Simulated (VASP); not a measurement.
# BiTeBr: zone-centre modes, functional by functional, part 2 of 3

Aim: the vibrations of BiTeBr at the zone centre, at several levels of theory. The starting structure is a computed structure from the Materials Project.

VASP 6.6.1.

## (2) Modes with LDA (continued)

Level of this step: LDA; plane waves and PAW (Bi_d, Te, Br) (VASP).

OUTCAR, selected parts (step 2):

```text
ion  position               nearest neighbor table
   1  0.000  0.000  0.006-   2 3.00   2 3.00   2 3.00   3 3.07   3 3.07   3 3.07
   2  0.333  0.667  0.281-   1 3.00   1 3.00   1 3.00
   3  0.667  0.333  0.713-   1 3.07   1 3.07   1 3.07

  LATTYP: Found a hexagonal cell.
 ALAT       =     4.2308418569
 C/A-ratio  =     1.4939530907

 Subroutine GETGRP returns: Found  6 space group operations
 (whereof  6 operations were pure point group operations)

The static configuration has the point symmetry C_3v.

 Found     50 irreducible k-points:

   k-points           NKPTS =     50   k-points in BZ     NKDIM =     50   number of bands    NBANDS=     20

   dimension x,y,z NGX =    30 NGY =   30 NGZ =   48
   dimension x,y,z NGXF=    60 NGYF=   60 NGZF=   96

   ENCUT  =  450.0 eV  33.07 Ry    5.75 a.u.   7.32  7.32 10.93*2*pi/ulx,y,z

   NELECT =      28.0000    total number of electrons

 k-points in reciprocal lattice and weights: Automatic mesh
   0.00000000  0.00000000  0.00000000       0.003
   0.12500000  0.00000000  0.00000000       0.016
   0.25000000  0.00000000  0.00000000       0.016
   0.37500000  0.00000000  0.00000000       0.016
   0.50000000  0.00000000  0.00000000       0.008
   0.12500000  0.12500000  0.00000000       0.016
   0.25000000  0.12500000  0.00000000       0.031
   0.37500000  0.12500000  0.00000000       0.031
   0.25000000  0.25000000  0.00000000       0.016
[...]
0.25000000  0.25000000  0.50000000       0.016
   0.37500000  0.25000000  0.50000000       0.016

 average (electrostatic) potential at core
       1-106.6022       2 -90.3434       3 -66.9789

  Total        0.0043846      0.0043846      0.0067767     -0.0000000      0.0000000      0.0000000
  in kB        0.0716951      0.0716951      0.1108112     -0.0000000      0.0000000      0.0000000
  external PRESSURE =       0.0847338 kB  Pullay stress =       0.0000000 kB

  energy-cutoff  :      450.00
  volume of cell :       97.98
      direct lattice vectors                 reciprocal lattice vectors
     4.230841857  0.000000000  0.000000000     0.236359579  0.136462267  0.000000000
    -2.115420928  3.664016527  0.000000000     0.000000000  0.272924533  0.000000000
     0.000000000  0.000000000  6.320679268     0.000000000  0.000000000  0.158210844

 POSITION                                       TOTAL-FORCE (eV/Angst)
 -----------------------------------------------------------------------------------
      0.00000      0.00000      0.03959         0.000000     -0.000000     -0.000515
     -0.00000      2.44268      1.77565        -0.000000     -0.000000      0.001455
      2.11542      1.22134      4.50544         0.000000      0.000000     -0.000940
 -----------------------------------------------------------------------------------
    total drift:                                0.000000      0.000000      0.000423

 MACROSCOPIC STATIC DIELECTRIC TENSOR (including local field effects in DFT)
 ------------------------------------------------------
          13.862919    -0.000000     0.000000
          -0.000000    13.862919    -0.000000
           0.000000    -0.000000     9.120548
 ------------------------------------------------------

 PIEZOELECTRIC TENSOR (including local field effects)  for field in x, y, z        (C/m^2)
          XX          YY          ZZ          XY          YZ          ZX
  --------------------------------------------------------------------------------
  x     0.00000    -0.00000     0.00000    -0.04766    -0.00000     0.14111
  y    -0.04766     0.04766    -0.00000    -0.00000     0.14111    -0.00000
  z     0.02887     0.02887     0.08319    -0.00000    -0.00000    -0.00000

 BORN EFFECTIVE CHARGES (including local field effects) (in |e|, cummulative output)
 ---------------------------------------------------------------------------------
 ion    1
    1     5.05201    -0.00000    -0.00000
    2    -0.00000     5.05201     0.00000
    3     0.00000     0.00000     1.86452
 ion    2
    1    -2.04370     0.00000     0.00000
    2     0.00000    -2.04370     0.00000
    3    -0.00000     0.00000     0.25315
 ion    3
    1    -3.00831     0.00000     0.00000
    2     0.00000    -3.00831    -0.00000
    3     0.00000     0.00000    -2.11767

 Eigenvectors and eigenvalues of the dynamical matrix
 ----------------------------------------------------

   1 f  =    4.834338 THz    30.375044 2PiTHz  161.256173 cm-1    19.993208 meV
             X         Y         Z           dx          dy          dz
      0.000000  0.000000  0.039588     0.000000    0.000000   -0.660956
     -0.000000  2.442678  1.775655    -0.000000   -0.000000    0.737543
      2.115421  1.221339  4.505436     0.000000    0.000000    0.138446

   2 f  =    3.513184 THz    22.073985 2PiTHz  117.187199 cm-1    14.529354 meV
             X         Y         Z           dx          dy          dz
      0.000000  0.000000  0.039588     0.217293   -0.384258   -0.000000
     -0.000000  2.442678  1.775655    -0.409943    0.724935    0.000000
      2.115421  1.221339  4.505436     0.164399   -0.290720    0.000000

   3 f  =    3.513184 THz    22.073985 2PiTHz  117.187199 cm-1    14.529354 meV
             X         Y         Z           dx          dy          dz
      0.000000  0.000000  0.039588     0.384258    0.217293    0.000000
     -0.000000  2.442678  1.775655    -0.724935   -0.409943    0.000000
      2.115421  1.221339  4.505436     0.290720    0.164399   -0.000000

   4 f  =    3.320293 THz    20.862017 2PiTHz  110.753060 cm-1    13.731623 meV
             X         Y         Z           dx          dy          dz
      0.000000  0.000000  0.039588    -0.000000   -0.000000    0.245938
     -0.000000  2.442678  1.775655     0.000000    0.000000    0.387200
      2.115421  1.221339  4.505436     0.000000    0.000000   -0.888589

   5 f  =    2.327555 THz    14.624459 2PiTHz   77.638874 cm-1     9.625989 meV
             X         Y         Z           dx          dy          dz
      0.000000  0.000000  0.039588     0.267900   -0.473751    0.000000
     -0.000000  2.442678  1.775655    -0.023336    0.041268   -0.000000
      2.115421  1.221339  4.505436    -0.412287    0.729083    0.000000

   6 f  =    2.327555 THz    14.624459 2PiTHz   77.638874 cm-1     9.625989 meV
             X         Y         Z           dx          dy          dz
      0.000000  0.000000  0.039588     0.473751    0.267900   -0.000000
     -0.000000  2.442678  1.775655    -0.041268   -0.023336   -0.000000
      2.115421  1.221339  4.505436    -0.729083   -0.412287   -0.000000

   7 f/i=    0.004007 THz     0.025176 2PiTHz    0.133658 cm-1     0.016571 meV
             X         Y         Z           dx          dy          dz
      0.000000  0.000000  0.039588     0.000000    0.000000    0.708979
     -0.000000  2.442678  1.775655     0.000000    0.000000    0.553269
      2.115421  1.221339  4.505436     0.000000    0.000000    0.437312

   8 f/i=    0.018985 THz     0.119288 2PiTHz    0.633282 cm-1     0.078517 meV
             X         Y         Z           dx          dy          dz
      0.000000  0.000000  0.039588    -0.573195   -0.424696    0.000000
     -0.000000  2.442678  1.775655    -0.443133   -0.328330    0.000000
      2.115421  1.221339  4.505436    -0.347374   -0.257379    0.000000

   9 f/i=    0.018985 THz     0.119288 2PiTHz    0.633282 cm-1     0.078517 meV
             X         Y         Z           dx          dy          dz
      0.000000  0.000000  0.039588    -0.424696    0.573195   -0.000000
     -0.000000  2.442678  1.775655    -0.328330    0.443133   -0.000000
      2.115421  1.221339  4.505436    -0.257379    0.347374   -0.000000

 MACROSCOPIC STATIC DIELECTRIC TENSOR IONIC CONTRIBUTION
 ------------------------------------------------------
          20.736606    -0.000000    -0.000000
          -0.000000    20.736606    -0.000000
          -0.000000    -0.000000     2.778386
 ------------------------------------------------------

 ELASTIC MODULI CONTR FROM IONIC RELAXATION (kBar)
 Direction    XX          YY          ZZ          XY          YZ          ZX
 --------------------------------------------------------------------------------
 XX        -248.1307    -75.5493   -252.7408      0.0000    165.3767     -0.0000
 YY         -75.5493   -248.1307   -252.7408      0.0000   -165.3767      0.0000
 ZZ        -252.7408   -252.7408   -395.3248      0.0000     -0.0000      0.0000
 XY           0.0000      0.0000      0.0000    -86.2907      0.0000    164.1803
 YZ         165.3767   -165.3767     -0.0000      0.0000   -320.3715      0.0000
 ZX          -0.0000      0.0000      0.0000    164.1803      0.0000   -317.2803
 --------------------------------------------------------------------------------

 PIEZOELECTRIC TENSOR IONIC CONTR  for field in x, y, z        (C/m^2)
          XX          YY          ZZ          XY          YZ          ZX
  --------------------------------------------------------------------------------
  x    -0.00000     0.00000     0.00000     0.18612     0.00000    -0.05736
  y     0.18612    -0.18612    -0.00000     0.00000    -0.10866     0.00000
  z    -0.41529    -0.41529    -0.61898     0.00000     0.00000     0.00000
```

Energies printed during the response cycles are not total energies of the cell.

LDA: the zone-centre modes are A1 (2) 161.3, E (2) 117.2, A1 (1) 110.8, E (1) 77.6 cm⁻¹.

## (3) Modes with LDA at the given cell

The atoms were first relaxed in the fixed cell, in a run that isn't shown.

INCAR

```
SYSTEM = BiTeBr
PREC = Accurate
ENCUT = 450
EDIFF = 1E-08
NELM = 100
ISMEAR = 0
SIGMA = 0.03
LREAL = .FALSE.
ALGO = Normal
GGA = CA
NBANDS = 20
LORBIT = 11
LWAVE = .FALSE.
LCHARG = .FALSE.
KPAR = 4
IBRION = 8
LEPSILON = .TRUE.
LPEAD = .TRUE.
ISIF = 2
```

POSCAR

```
BiTeBr
1.0
    4.3096251506      0.0000000000      0.0000000000
   -2.1548125753      3.7322448612      0.0000000000
    0.0000000000      0.0000000000      6.8077732200
Bi Te Br
1 1 1
Direct
    0.0000000000      0.0000000000      0.0041887577
    0.3333333333      0.6666666667      0.2562510759
    0.6666666667      0.3333333333      0.7395601664
```

KPOINTS

```
Automatic mesh
0
Gamma
8 8 6
0 0 0
```

Potentials, in the order of the species: Bi_d, Te and Br (LDA family, release 64).

On the command line:

```sh
> mpirun -np 4 vasp_std
```

The log of the run:

```text
[... set-up lines as in an earlier step ...]
 entering main loop
       N       E                     dE             d eps       ncg     rms          rms(c)
DAV:   1     0.219378785872E+03    0.21938E+03   -0.11840E+04  2008   0.116E+03
DAV:   2     0.835629723295E+01   -0.21102E+03   -0.20370E+03  2320   0.303E+02
DAV:   3    -0.114669885636E+02   -0.19823E+02   -0.19481E+02  2436   0.104E+02
DAV:   4    -0.120809086264E+02   -0.61392E+00   -0.61324E+00  2372   0.214E+01
[...]
DAV:  13    -0.117924311179E+02    0.33768E-06   -0.15033E-06  2344   0.826E-03    0.177E-03
DAV:  14    -0.117924311244E+02   -0.64897E-08   -0.13545E-07  2372   0.227E-03    0.930E-04
DAV:  15    -0.117924311257E+02   -0.12969E-08   -0.51282E-09  1496   0.540E-04
   1 F= -.11792431E+02 E0= -.11792431E+02  d E =-.793829E-12
 Linear response reoptimize wavefunctions to high precision
DAV:   1    -0.117924311261E+02   -0.38244E-09   -0.51138E-09  1772   0.452E-04
DAV:   2    -0.117924311262E+02   -0.71395E-10   -0.90911E-10  1376   0.263E-04
 Linear response to external field (no local field effect), progress :
[...]
RMM:  13    -0.139907448226E+00   -0.21628E-08   -0.41789E-09 13031   0.142E-05    0.367E-07
 first order change of Fermi-energy  -0.13834E-04
 force on displaced ion       3 direction 1 :  -1.546  -0.000  -0.000
 Born effective charge ion    3 direction 1 :  -2.923  -0.001  -0.000
 Linear response progress:
  Degree of freedom:   6/  6
       N       E                     dE             d eps       ncg     rms          rms(c)
RMM:   1    -0.156936497931E+00   -0.15694E+00    0.11857E-01  4426   0.161E+00
RMM:   2    -0.156384202078E+00    0.55230E-03   -0.22401E-03  3470   0.304E-01    0.855E-02
RMM:   3    -0.156496455590E+00   -0.11225E-03   -0.27646E-04  3816   0.101E-01    0.487E-02
RMM:   4    -0.156588694823E+00   -0.92239E-04   -0.67134E-05  3691   0.443E-02    0.227E-02
[...]
RMM:  11    -0.156616073220E+00    0.11996E-07   -0.43179E-07  4046   0.758E-05    0.753E-06
RMM:  12    -0.156616075656E+00   -0.24359E-08   -0.11781E-07  4170   0.355E-05    0.379E-06
RMM:  13    -0.156616069228E+00    0.64283E-08    0.52092E-08  4297   0.193E-05    0.151E-06
 first order change of Fermi-energy  -0.27490E-01
 force on displaced ion       3 direction 3 :  -0.000   0.000  -2.986
 Born effective charge ion    3 direction 3 :   0.000   0.000  -1.332
 Born effective charges drift removed
 Linear response finished
```

The job ended after 18 min (4 MPI ranks of AMD EPYC 7R43, shared host; peak memory 4.3 GiB; 73 min of CPU time).

Parts of OUTCAR (step 3):

```text
  Total       -1.0955165     -1.0955165     -0.8776384     -0.0000000      0.0000000      0.0000000
  in kB      -16.0293091    -16.0293091    -12.8413745     -0.0000000      0.0000000      0.0000000
  external PRESSURE =     -14.9666642 kB  Pullay stress =       0.0000000 kB

 POSITION                                       TOTAL-FORCE (eV/Angst)
 -----------------------------------------------------------------------------------
      0.00000      0.00000      0.02852        -0.000000      0.000000     -0.000253
     -0.00000      2.48816      1.74450         0.000000     -0.000000      0.001856
      2.15481      1.24408      5.03476         0.000000     -0.000000     -0.001603
 -----------------------------------------------------------------------------------
    total drift:                               -0.000000     -0.000000     -0.000745

 MACROSCOPIC STATIC DIELECTRIC TENSOR (including local field effects in DFT)
 ------------------------------------------------------
          11.538171     0.000000     0.000000
           0.000000    11.538171     0.000000
           0.000000     0.000000     5.766030
 ------------------------------------------------------

 MACROSCOPIC STATIC DIELECTRIC TENSOR IONIC CONTRIBUTION
 ------------------------------------------------------
          19.962263    -0.000000     0.000000
          -0.000000    19.962263    -0.000000
           0.000000    -0.000000     0.993177
 ------------------------------------------------------

[... 1 part as in an earlier step ...]

[... 1 further part left out ...]
```

With LDA at the given cell the modes are A1 (2) 154.3, E (2) 112.2, A1 (1) 108.6, E (1) 74.0 cm⁻¹; the largest shift is -7.0 cm⁻¹, in A1 (2), from LDA.

## (4) Modes with PBEsol

PBEsol restores the gradient expansion of exchange and is tuned for the cells of solids. The cell comes from a relaxation at this level, not shown (103.18 Å³).

Edit INCAR of step 3 so:

```diff
@@ -9,3 +9,3 @@
 ALGO = Normal
-GGA = CA
+GGA = PS
 NBANDS = 20
```

POSCAR

```
BiTeBr
1.0
    4.2617042215      0.0000000000      0.0000000000
   -2.1308521108      3.6907441193      0.0000000000
    0.0000000000      0.0000000000      6.5596509245
Bi Te Br
1 1 1
Direct
    0.0000000000      0.0000000000      0.0056695081
    0.3333333333      0.6666666667      0.2715059558
    0.6666666667      0.3333333333      0.7228245360
```

KPOINTS is that of step 3.

The projector-augmented-wave data sets are Bi_d, Te and Br (PBE family, release 64).

On the command line:

```sh
> mpirun -np 4 vasp_std
```

The log of the run:

```text
[banner, memory and clock lines left out]
running    4 mpi-ranks, on    1 nodes
[...]
|                                                                             |
|               ----> ADVICE to this user running VASP <----                  |
|                                                                             |
|     You enforced a specific xc type in the INCAR file but a different       |
|     [... a line on the potential file left out ...]
|     I HOPE YOU KNOW WHAT YOU ARE DOING!                                     |
|                                                                             |

 LDA part: xc-table for (Slater+PW92), standard interpolation
 POSCAR, INCAR and KPOINTS ok, starting setup
[...]
entering main loop
       N       E                     dE             d eps       ncg     rms          rms(c)
DAV:   1     0.217005011294E+03    0.21701E+03   -0.11873E+04  2008   0.118E+03
DAV:   2     0.811241365662E+01   -0.20889E+03   -0.20185E+03  2312   0.305E+02
[...]
RMM:  12    -0.140270754214E+00   -0.30319E-08    0.17574E-08 16222   0.393E-05    0.138E-06
 first order change of Fermi-energy   0.15646E-04
 force on displaced ion       3 direction 1 :  -1.575  -0.000  -0.000
 Born effective charge ion    3 direction 1 :  -2.896  -0.002  -0.000
 Linear response progress:
  Degree of freedom:   6/  6
       N       E                     dE             d eps       ncg     rms          rms(c)
RMM:   1    -0.157301035546E+00   -0.15730E+00    0.12399E-01  4432   0.160E+00
RMM:   2    -0.156639526994E+00    0.66151E-03   -0.20005E-03  3478   0.292E-01    0.807E-02
RMM:   3    -0.156794467292E+00   -0.15494E-03   -0.28579E-04  3824   0.101E-01    0.499E-02
RMM:   4    -0.156910423546E+00   -0.11596E-03   -0.62638E-05  3712   0.433E-02    0.264E-02
[...]
RMM:  11    -0.156955822622E+00    0.13899E-06   -0.41254E-08  3817   0.126E-04    0.120E-05
RMM:  12    -0.156955913739E+00   -0.91117E-07   -0.27444E-07  4082   0.691E-05    0.752E-06
RMM:  13    -0.156955906795E+00    0.69444E-08    0.99985E-08  4124   0.427E-05    0.368E-06
 first order change of Fermi-energy  -0.27700E+00
 force on displaced ion       3 direction 3 :   0.000   0.000  -3.003
 Born effective charge ion    3 direction 3 :   0.000   0.000  -1.771
 Born effective charges drift removed
 Linear response finished
```

Run time: 18 min. Hardware: 4 MPI ranks; peak memory 4.2 GiB; 71 min of CPU time.

From OUTCAR (step 4):

```text
  Total        0.0031405      0.0031405      0.0025195     -0.0000000      0.0000000     -0.0000000
  in kB        0.0487680      0.0487680      0.0391248     -0.0000000      0.0000000     -0.0000000
  external PRESSURE =       0.0455536 kB  Pullay stress =       0.0000000 kB

 POSITION                                       TOTAL-FORCE (eV/Angst)
 -----------------------------------------------------------------------------------
      0.00000      0.00000      0.03719        -0.000000     -0.000000     -0.001585
     -0.00000      2.46050      1.78098        -0.000000     -0.000000     -0.000001
      2.13085      1.23025      4.74148         0.000000      0.000000      0.001586
 -----------------------------------------------------------------------------------
    total drift:                               -0.000000     -0.000000     -0.000579

 MACROSCOPIC STATIC DIELECTRIC TENSOR (including local field effects in DFT)
 ------------------------------------------------------
          12.400074    -0.000000    -0.000000
          -0.000000    12.400074    -0.000000
           0.000000    -0.000000     7.335007
 ------------------------------------------------------

 MACROSCOPIC STATIC DIELECTRIC TENSOR IONIC CONTRIBUTION
 ------------------------------------------------------
          19.695403    -0.000000     0.000000
          -0.000000    19.695403    -0.000000
           0.000000    -0.000000     1.828204
 ------------------------------------------------------

[... 1 part as in an earlier step ...]

[... 1 further part left out ...]
```

With PBEsol the modes are A1 (2) 159.6, E (2) 114.3, A1 (1) 110.1, E (1) 75.3 cm⁻¹; the largest shift is -2.9 cm⁻¹, in E (2), from LDA.

(Continued in part 3 of 3.)

[Lines on the potential files, build, host, timing and source positions are cut from VASP's logs without a mark.]

[Logs are printed without paths, hosts, clocks, repeated set-up lines and the standing remarks that a program may print on its own settings, such as how far it seeks lower states.]

[Hosts, paths, dates, database ids (printed as entryN), source tags and the programs' standing remarks are cut or masked in the printed files.]
